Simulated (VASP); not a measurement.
# Hg4Pt in VASP: notebook, part 3 of 3

VASP 6.6.1. Earlier steps stand in the parts before.

## Step 4: Single point, PBEsol (equal strain along all axes, cell held: -1.0 %)

INCAR

```
SYSTEM = Hg4Pt
ALGO     = Fast           ! electronic algorithm
EDIFF    = 1E-6           ! SCF threshold, eV
ENCUT    = 520            ! plane-wave cutoff, eV
GGA      = PS             ! functional
ISIF     = 2              ! what is computed and relaxed
ISMEAR   = 0              ! smearing method
LASPH    = .True.         ! aspherical terms in the spheres
LCHARG   = .False.        ! write CHGCAR
LREAL    = .False.        ! projectors in reciprocal space
LWAVE    = .False.        ! write WAVECAR
NBANDS   = 69             ! bands
NELM     = 80             ! most SCF steps
PREC     = Accurate       ! precision mode
SIGMA    = 0.1            ! smearing width, eV
```

KPOINTS

```
k-points
0
Gamma
  6 6 6
  0 0 0
```

POSCAR

```
Hg4Pt
1.0
    6.1665947614      0.0000000000      0.0000000000
    0.0000000000      6.1665947614      0.0000000000
    0.0000000000      0.0000000000      6.1665947614
Hg Pt
8 2
Direct
    0.2500000000      0.2500000000      0.2500000000
    0.7500000000      0.2500000000      0.2500000000
    0.2500000000      0.2500000000      0.7500000000
    0.2500000000      0.7500000000      0.2500000000
    0.7500000000      0.7500000000      0.7500000000
    0.2500000000      0.7500000000      0.7500000000
    0.7500000000      0.7500000000      0.2500000000
    0.7500000000      0.2500000000      0.7500000000
    0.0000000000      0.0000000000      0.0000000000
    0.5000000000      0.5000000000      0.5000000000
```

Potentials or basis: VASP PAW PBE potentials, release 64 (Hg, Pt).

Launch:

```bash
$ cat potpaw_PBE.64/Hg/POTCAR potpaw_PBE.64/Pt/POTCAR > POTCAR
$ mpirun -np 1 vasp_std > vasp.out
```

OUTCAR:

```text
SYSTEM = Hg4Pt
   EDIFF = 1E-6
   ENCUT = 520
   GGA = PS
   ISIF = 2
   ISMEAR = 0
   LASPH = .True.
   LREAL = .False.
   NELM = 80
   PREC = Accurate

 ion  position               nearest neighbor table
   1  0.250  0.250  0.250-   9 2.67  10 2.67   4 3.08   2 3.08   3 3.08   3 3.08   4 3.08   2 3.08

   2  0.750  0.250  0.250-   9 2.67  10 2.67   8 3.08   1 3.08   7 3.08   8 3.08   7 3.08   1 3.08

   3  0.250  0.250  0.750-   9 2.67  10 2.67   8 3.08   1 3.08   6 3.08   1 3.08   6 3.08   8 3.08
[... 11 lines left out ...]
   9  0.000  0.000  0.000-   1 2.67   2 2.67   3 2.67   4 2.67   5 2.67   6 2.67   7 2.67   8 2.67

  10  0.500  0.500  0.500-   1 2.67   2 2.67   3 2.67   4 2.67   5 2.67   6 2.67   7 2.67   8 2.67

  LATTYP: Found a simple cubic cell.
 ALAT       =     6.1665947614

  Lattice vectors:

 A1 = (   6.1665947614,   0.0000000000,   0.0000000000)
 A2 = (   0.0000000000,   6.1665947614,   0.0000000000)
 A3 = (   0.0000000000,   0.0000000000,   6.1665947614)

Analysis of symmetry for initial positions (statically):
=====================================================================
 Subroutine PRICEL returns following result:

  LATTYP: Found a body centered cubic cell.
 ALAT       =     6.1665947614

  Lattice vectors:

 A1 = (   3.0832973807,   3.0832973807,  -3.0832973807)
 A2 = (  -3.0832973807,   3.0832973807,   3.0832973807)
 A3 = (   3.0832973807,  -3.0832973807,   3.0832973807)

   2 primitive cells build up your supercell.

 Routine SETGRP: Setting up the symmetry group for a
 simple cubic supercell.

 Subroutine GETGRP returns: Found 48 space group operations
 (whereof 48 operations were pure point group operations)
 out of a pool of 48 trial point group operations.

The static configuration has the point symmetry O_h .

Analysis of symmetry for dynamics (positions and initial velocities):
=====================================================================
 Subroutine PRICEL returns following result:

  LATTYP: Found a body centered cubic cell.
 ALAT       =     6.1665947614

  Lattice vectors:

 A1 = (   3.0832973807,   3.0832973807,  -3.0832973807)
 A2 = (  -3.0832973807,   3.0832973807,   3.0832973807)
 A3 = (   3.0832973807,  -3.0832973807,   3.0832973807)

   2 primitive cells build up your supercell.

 Routine SETGRP: Setting up the symmetry group for a
 simple cubic supercell.

 Subroutine GETGRP returns: Found 48 space group operations
 (whereof 48 operations were pure point group operations)
 out of a pool of 48 trial point group operations.

The dynamic configuration has the point symmetry O_h .

 Subroutine INISYM returns: Found 48 space group operations
 (whereof 48 operations are pure point group operations),
 and found     2 'primitive' translations

----------------------------------------------------------------------------------------

                                     Primitive cell

  volume of cell :     117.2482

[... 51 lines left out ...]
  0.000000  0.000000  0.000000      1.000000
  0.166667  0.000000  0.000000      6.000000
  0.333333  0.000000  0.000000      6.000000
  0.500000  0.000000  0.000000      3.000000
  0.166667  0.166667  0.000000     12.000000
  0.333333  0.166667  0.000000     24.000000
[... 12 lines left out ...]
  0.500000  0.500000  0.333333      6.000000
  0.500000  0.500000  0.500000      1.000000
   k-points           NKPTS =     20   k-points in BZ     NKDIM =     20   number of bands    NBANDS=     69
   number of dos      NEDOS =    301   number of ions     NIONS =     10
   total plane-waves  NPLWV = 110592
   dimension x,y,z NGX =    48 NGY =   48 NGZ =   48
   dimension x,y,z NGXF=    96 NGYF=   96 NGZF=   96
   ions per type =               8   2
   NGX,Y,Z   is equivalent  to a cutoff of  12.94, 12.94, 12.94 a.u.
   NGXF,Y,Z  is equivalent  to a cutoff of  25.88, 25.88, 25.88 a.u.
 SYSTEM =  Hg4Pt
   PREC   = accura    normal or accurate (medium, high low for compatibility)
   ISTART =      0    job   : 0-new  1-cont  2-samecut
   ICHARG =      2    charge: 1-file 2-atom 10-const
   ISPIN  =      1    spin polarized calculation?
   LNONCOLLINEAR =      F non collinear calculations
   LSORBIT =      F    spin-orbit coupling
   LASPH  =      T    aspherical Exc in radial PAW
   ENCUT  =  520.0 eV  38.22 Ry    6.18 a.u.  11.47 11.47 11.47*2*pi/ulx,y,z
   NELM   =     80;   NELMIN=  2; NELMDL= -5     # of ELM steps
   EDIFF  = 0.1E-05   stopping-criterion for ELM
   LREAL  =      F    real-space projection
   EDIFFG = 0.1E-04   stopping-criterion for IOM
   NSW    =      0    number of steps for IOM
   IBRION =     -1    ionic relax: 0-MD 1-quasi-New 2-CG
   NFREE  =      0    steps in history (QN), initial steepest desc. (CG)
   ISIF   =      2    stress and relaxation
   ISYM   =      2    0-nonsym 1-usesym 2-fastsym
   POTIM  = 0.5000    time-step for ionic-motion
   TEBEG  =    0.0;   TEEND  =   0.0 temperature during run
   PSTRESS=    0.0 pullay stress
   NELECT =     116.0000    total number of electrons
   NUPDOWN=      -1.0000    fix difference up-down
   EMIN   =  10.00;   EMAX   =-10.00  energy-range for DOS
   EFERMI =   0.00;   METHOD = LEGACY
   ISMEAR =     0;   SIGMA  =   0.10  broadening in eV -4-tet -1-fermi 0-gaus
   EFERMI_NEDOS =   21; number of points for ismear=-14 and -15
   IALGO  =     68    algorithm
   IMIX   =      4    mixing-type and parameters
     AMIX     =   0.40;   BMIX     =  1.00
     AMIX_MAG =   1.60;   BMIX_MAG =  1.00
  volume/ion in A,a.u.               =      23.45       158.25
  Fermi-wavevector in a.u.,A,eV,Ry     =   1.294739  2.446701 22.808099  1.676348
  Thomas-Fermi vector in A             =   2.426302
   LORBIT       =      0    0 simple, 1 ext, 2 COOP (PROOUT), +10 PAW based schemes
   GGA     = PS    functional components
   LHFCALC =     F    Hartree Fock is set to
   AEXX    =    0.0000 exact exchange contribution
   IVDW    =     0    specifies the selected vdW correction
   LEPSILON=     F    determine dielectric tensor
   LRPA    =     F    only Hartree local field effects (RPA)
 non-spin polarized calculation
 RMM-DIIS sequential band-by-band and
 Gauss-broadening in eV      SIGMA  =   0.10
  energy-cutoff  :      520.00
  volume of cell :      234.50
 maximum number of plane-waves:      6382
 NGX is ok and might be reduce to    48
   NGX = 23   NGY = 23   NGZ = 23

 number of electron     115.9999968 magnetization

 Free energy of the ion-electron system (eV)
  ---------------------------------------------------
  ext. energy  EPLUGINS =         0.00000000
  ---------------------------------------------------
  free energy    TOTEN  =       -19.53932880 eV

  energy without entropy =      -19.53317076  energy(sigma->0) =      -19.53624978

 E-fermi :   3.3600     XC(G=0): -10.8423

 val. band max:        3.2922411796   @ k =   0.0000   0.0000   0.0000
 cond. band min:       3.3754194128   @ k =   0.1667   0.0000   0.0000
 fundamental gap:      0.0831782332
 Fermi energy:         3.3600016367

 k-point     1 :       0.0000    0.0000    0.0000
  band No.  band energies     occupation
      1      -6.4002      2.00000
      2      -5.0571      2.00000
      3      -5.0571      2.00000
      4      -4.9723      2.00000
      5      -4.9723      2.00000
      6      -4.9723      2.00000
[... 1429 lines left out ...]
     68       8.9589      0.00000
     69       8.9590      0.00000

------------------------ aborting loop because EDIFF is reached ----------------------------------------

  FORCE on cell =-STRESS in cart. coord.  units (eV):
  Direction    XX          YY          ZZ          XY          YZ          ZX
  --------------------------------------------------------------------------------------
  -------------------------------------------------------------------------------------
  Total        4.8367866      4.8367866      4.8367866      0.0000000     -0.0000000      0.0000000
  in kB       33.0469420     33.0469420     33.0469420      0.0000000     -0.0000000      0.0000000
  external PRESSURE =      33.0469420 kB  Pullay stress =       0.0000000 kB

 VOLUME and BASIS-vectors are now :
 -----------------------------------------------------------------------------
  energy-cutoff  :      520.00
  volume of cell :      234.50
      direct lattice vectors                 reciprocal lattice vectors
     6.166594761  0.000000000  0.000000000     0.162164053  0.000000000  0.000000000
     0.000000000  6.166594761  0.000000000     0.000000000  0.162164053  0.000000000
     0.000000000  0.000000000  6.166594761     0.000000000  0.000000000  0.162164053

 POSITION                                       TOTAL-FORCE (eV/Angst)
 -----------------------------------------------------------------------------------
      1.54165      1.54165      1.54165         0.000000      0.000000      0.000000
      4.62495      1.54165      1.54165        -0.000000     -0.000000      0.000000
      1.54165      1.54165      4.62495        -0.000000     -0.000000     -0.000000
      1.54165      4.62495      1.54165         0.000000      0.000000      0.000000
      4.62495      4.62495      4.62495         0.000000      0.000000     -0.000000
      1.54165      4.62495      4.62495         0.000000      0.000000     -0.000000
      4.62495      4.62495      1.54165         0.000000     -0.000000      0.000000
      4.62495      1.54165      4.62495         0.000000     -0.000000     -0.000000
      0.00000      0.00000      0.00000        -0.000000     -0.000000      0.000000
      3.08330      3.08330      3.08330        -0.000000     -0.000000      0.000000
 -----------------------------------------------------------------------------------
    total drift:                               -0.000000     -0.000000     -0.000000

  FREE ENERGIE OF THE ION-ELECTRON SYSTEM (eV)
  ---------------------------------------------------
  free  energy   TOTEN  =       -19.5393288000 eV

  energy  without entropy=      -19.5331707614  energy(sigma->0) =      -19.53624978
```

It took 2.3 min on 1 thread of Intel Xeon 6975P-C (Granite Rapids), shared host; peak memory 0.46 GiB.

What came out:

```yaml
Free_energy: -19.5393 eV
Pressure: 3.3 GPa
Band_gap_on_the_k_mesh: zero (bands 58 and 59 overlap by 0.54 eV)
```

Levels at points of the mesh, in eV from the Fermi level:
| k point | band 55 | band 56 | band 57 | band 58 | band 59 | band 60 | band 61 | band 62 |
| --- | --- | --- | --- | --- | --- | --- | --- | --- |
| (0.00, 0.00, 0.00) | -2.24 | -0.52 | -0.52 | -0.07 | -0.07 | -0.07 | 1.04 | 1.04 |
| (0.50, 0.00, 0.00) | -2.26 | -2.26 | -1.78 | -1.78 | 0.07 | 0.07 | 1.81 | 1.81 |
| (0.50, 0.50, 0.00) | -2.44 | -2.44 | 0.09 | 0.09 | 0.75 | 0.75 | 1.26 | 1.26 |
| (0.50, 0.50, 0.50) | -2.22 | -2.22 | -2.22 | -2.22 | 3.84 | 3.84 | 5.40 | 5.40 |

Caveat: the cell differs from its parent crystal (equal strain along all axes, cell held: -1.0 %); the cell stands under pressure; the PAW data sets were made with another functional, which shifts forces and pressure a little; spin-orbit coupling is left out, which moves the levels of the heavy elements.

## Step 5: Single point, PBEsol (biaxial strain in the a-b plane: -1.0 %)

INCAR

```
SYSTEM = Hg4Pt
PREC     = Accurate       ! precision mode
ENCUT    = 520            ! plane-wave cutoff, eV
EDIFF    = 1E-6           ! SCF threshold, eV
ISMEAR   = 0              ! smearing method
SIGMA    = 0.1            ! smearing width, eV
LREAL    = .FALSE.        ! projectors in reciprocal space
LASPH    = .TRUE.         ! aspherical terms in the spheres
NELM     = 100            ! most SCF steps
ALGO     = Fast           ! electronic algorithm
ISIF     = 2              ! what is computed and relaxed
LWAVE    = .FALSE.        ! write WAVECAR
LCHARG   = .FALSE.        ! write CHGCAR
GGA      = PS             ! functional
NBANDS   = 69             ! bands
```

KPOINTS

```
Automatic mesh
0
G
  6 6 6
  0 0 0
```

Changes to POSCAR since step 4:

```diff
@@ -2,5 +2,5 @@
 1.0
-    6.1665947614      0.0000000000      0.0000000000
-    0.0000000000      6.1665947614      0.0000000000
-    0.0000000000      0.0000000000      6.1665947614
+    6.1665947601      0.0000000000      0.0000000000
+    0.0000000000      6.1665947601      0.0000000000
+    0.0000000000      0.0000000000      6.2662568977
 Hg Pt
```

Launch:

```bash
$ cat potpaw_PBE.64/Hg/POTCAR potpaw_PBE.64/Pt/POTCAR > POTCAR
$ mpirun -np 1 vasp_std > vasp.out
```

Wall time 14 min (1 thread of Intel Xeon 8259CL, shared host); peak memory 0.64 GiB.

The run converged. Its results:

| Item | Value |
| --- | --- |
| Free energy | -19.5965 eV |
| Pressure | 1.8 GPa |
| Band gap on the k mesh | zero (bands 58 and 59 overlap by 0.57 eV) |

Stress tensor (GPa, compression positive):
```
1.97 0.00 0.00
0.00 1.97 0.00
0.00 0.00 1.36
```

Levels at points of the mesh, in eV from the Fermi level:
| k point | band 55 | band 56 | band 57 | band 58 | band 59 | band 60 | band 61 | band 62 |
| --- | --- | --- | --- | --- | --- | --- | --- | --- |
| (0.00, 0.00, 0.00) | -2.25 | -0.53 | -0.50 | -0.15 | -0.02 | -0.02 | 0.95 | 1.09 |
| (0.50, 0.00, 0.00) | -2.23 | -2.23 | -1.79 | -1.79 | 0.09 | 0.09 | 1.65 | 1.65 |
| (0.50, 0.50, 0.00) | -2.56 | -2.56 | 0.10 | 0.10 | 0.62 | 0.62 | 1.21 | 1.21 |
| (0.00, 0.00, 0.50) | -2.25 | -2.25 | -1.80 | -1.80 | 0.05 | 0.05 | 1.80 | 1.80 |
| (0.50, 0.00, 0.50) | -2.40 | -2.40 | 0.09 | 0.09 | 0.70 | 0.70 | 1.22 | 1.22 |
| (0.50, 0.50, 0.50) | -2.22 | -2.22 | -2.22 | -2.22 | 3.70 | 3.70 | 5.16 | 5.16 |

Caveat: the cell differs from its parent crystal (biaxial strain in the a-b plane: -1.0 %); the PAW data sets were made with another functional, which shifts forces and pressure a little; spin-orbit coupling is left out, which moves the levels of the heavy elements.

## Step 6: Single point, PBEsol (equal strain along all axes, cell held: +3.0 %)

INCAR

```
SYSTEM = Hg4Pt
PREC = Accurate
ENCUT = 520
EDIFF = 1E-7
ISMEAR = 0
SIGMA = 0.1
LREAL = .False.
LASPH = .True.
NELM = 100
ALGO = Fast
ISIF = 2
LWAVE = .False.
LCHARG = .False.
GGA = PS
NBANDS = 69
```

KPOINTS

```
regular mesh
0
Gamma
  6 6 6
  0 0 0
```

Changes to POSCAR since step 5:

```diff
@@ -2,5 +2,5 @@
 1.0
-    6.1665947601      0.0000000000      0.0000000000
-    0.0000000000      6.1665947601      0.0000000000
-    0.0000000000      0.0000000000      6.2662568977
+    6.4157501053      0.0000000000      0.0000000000
+    0.0000000000      6.4157501053      0.0000000000
+    0.0000000000      0.0000000000      6.4157501053
 Hg Pt
```

Potentials or basis: VASP PAW PBE potentials, release 64 (Hg, Pt).

Launch:

```bash
$ cat potpaw_PBE.64/Hg/POTCAR potpaw_PBE.64/Pt/POTCAR > POTCAR
$ mpirun -np 1 vasp_std > vasp.out
```

OUTCAR:

```text
SYSTEM = Hg4Pt
   PREC = Accurate
   ENCUT = 520
   EDIFF = 1E-7
   ISMEAR = 0
   LREAL = .False.
   LASPH = .True.
   NELM = 100
   ISIF = 2
   GGA = PS

 ion  position               nearest neighbor table
   1  0.250  0.250  0.250-   9 2.78  10 2.78   4 3.21   2 3.21   3 3.21   3 3.21   4 3.21   2 3.21

   2  0.750  0.250  0.250-   9 2.78  10 2.78   8 3.21   1 3.21   7 3.21   8 3.21   7 3.21   1 3.21

   3  0.250  0.250  0.750-   9 2.78  10 2.78   8 3.21   1 3.21   6 3.21   1 3.21   6 3.21   8 3.21
[... 11 lines left out ...]
   9  0.000  0.000  0.000-   1 2.78   2 2.78   3 2.78   4 2.78   5 2.78   6 2.78   7 2.78   8 2.78

  10  0.500  0.500  0.500-   1 2.78   2 2.78   3 2.78   4 2.78   5 2.78   6 2.78   7 2.78   8 2.78

  LATTYP: Found a simple cubic cell.
 ALAT       =     6.4157501053

  Lattice vectors:

 A1 = (   6.4157501053,   0.0000000000,   0.0000000000)
 A2 = (   0.0000000000,   6.4157501053,   0.0000000000)
 A3 = (   0.0000000000,   0.0000000000,   6.4157501053)

Analysis of symmetry for initial positions (statically):
[... 204 lines left out ...]
  band No.  band energies     occupation
      1      -6.4787      2.00000
      2      -5.3983      2.00000
      3      -5.3983      2.00000
      4      -5.2839      2.00000
      5      -5.2839      2.00000
      6      -5.2839      2.00000
[... 1429 lines left out ...]
     68       7.6398      0.00000
     69       7.6410      0.00000

------------------------ aborting loop because EDIFF is reached ----------------------------------------

  FORCE on cell =-STRESS in cart. coord.  units (eV):
  Direction    XX          YY          ZZ          XY          YZ          ZX
  --------------------------------------------------------------------------------------
  -------------------------------------------------------------------------------------
  Total       -8.7384372     -8.7384372     -8.7384372      0.0000000     -0.0000000     -0.0000000
  in kB      -53.0153988    -53.0153988    -53.0153988      0.0000000     -0.0000000     -0.0000000
  external PRESSURE =     -53.0153988 kB  Pullay stress =       0.0000000 kB

 VOLUME and BASIS-vectors are now :
 -----------------------------------------------------------------------------
  energy-cutoff  :      520.00
  volume of cell :      264.08
      direct lattice vectors                 reciprocal lattice vectors
     6.415750105  0.000000000  0.000000000     0.155866420  0.000000000  0.000000000
     0.000000000  6.415750105  0.000000000     0.000000000  0.155866420  0.000000000
     0.000000000  0.000000000  6.415750105     0.000000000  0.000000000  0.155866420

 POSITION                                       TOTAL-FORCE (eV/Angst)
 -----------------------------------------------------------------------------------
      1.60394      1.60394      1.60394         0.000000      0.000000     -0.000000
      4.81181      1.60394      1.60394        -0.000000      0.000000     -0.000000
      1.60394      1.60394      4.81181        -0.000000     -0.000000     -0.000000
      1.60394      4.81181      1.60394        -0.000000     -0.000000      0.000000
      4.81181      4.81181      4.81181         0.000000      0.000000      0.000000
      1.60394      4.81181      4.81181        -0.000000      0.000000      0.000000
      4.81181      4.81181      1.60394        -0.000000     -0.000000     -0.000000
      4.81181      1.60394      4.81181         0.000000     -0.000000      0.000000
      0.00000      0.00000      0.00000         0.000000     -0.000000      0.000000
      3.20788      3.20788      3.20788         0.000000      0.000000      0.000000
 -----------------------------------------------------------------------------------
    total drift:                               -0.000000     -0.000000     -0.000000

  FREE ENERGIE OF THE ION-ELECTRON SYSTEM (eV)
  ---------------------------------------------------
  free  energy   TOTEN  =       -19.2611219278 eV

  energy  without entropy=      -19.2545308412  energy(sigma->0) =      -19.25782638
```

It took 4.5 min on 1 thread of Intel Xeon Platinum 8488C (Sapphire Rapids), shared host; peak memory 0.49 GiB.

Results:

```
Free energy            : -19.2611 eV
Pressure               : -5.3 GPa
Band gap on the k mesh : zero (bands 58 and 59 overlap by 0.51 eV)
```

Caveat: the cell differs from its parent crystal (equal strain along all axes, cell held: +3.0 %); the cell stands under tension; the PAW data sets were made with another functional, which shifts forces and pressure a little; spin-orbit coupling is left out, which moves the levels of the heavy elements.

## Step 7: Summary

```csv
cell,further INCAR settings,gap on the mesh (eV),pressure (GPa)
"a = 6.042 Å, 10 atoms",ALGO = Fast; EDIFF = 1e-06; NBANDS = 69,none,10.7
"a = 6.104 Å, 10 atoms",ALGO = Fast; EDIFF = 1e-07; NBANDS = 69,none,6.7
"a = 6.167 Å, 10 atoms",ALGO = Fast; EDIFF = 1e-06; NBANDS = 69,none,3.3
"a = 6.167, b = 6.167, c = 6.266 Å, 10 atoms",ALGO = Fast; EDIFF = 1e-06; NBANDS = 69,none,1.8
"a = 6.416 Å, 10 atoms",ALGO = Fast; EDIFF = 1e-07; NBANDS = 69,none,-5.3
```

Alike in all rows: task single point; level PBEsol; potentials or basis VASP PAW PBE potentials, release 64 (Hg, Pt); no spin polarisation; k mesh 6 × 6 × 6; cutoff (eV) 520; smearing gaussian 0.1 eV.

Caveats: the PAW data sets were made with another functional, which shifts forces and pressure a little; spin-orbit coupling is left out, which moves the levels of the heavy elements; the cell stands under pressure (at least some runs); the cell stands under tension (at least some runs).

Total energies depend on the potentials used, so only differences within one code and one set of settings carry meaning.

The gap in the log of VASP goes by the Fermi energy; the results here count the filled bands.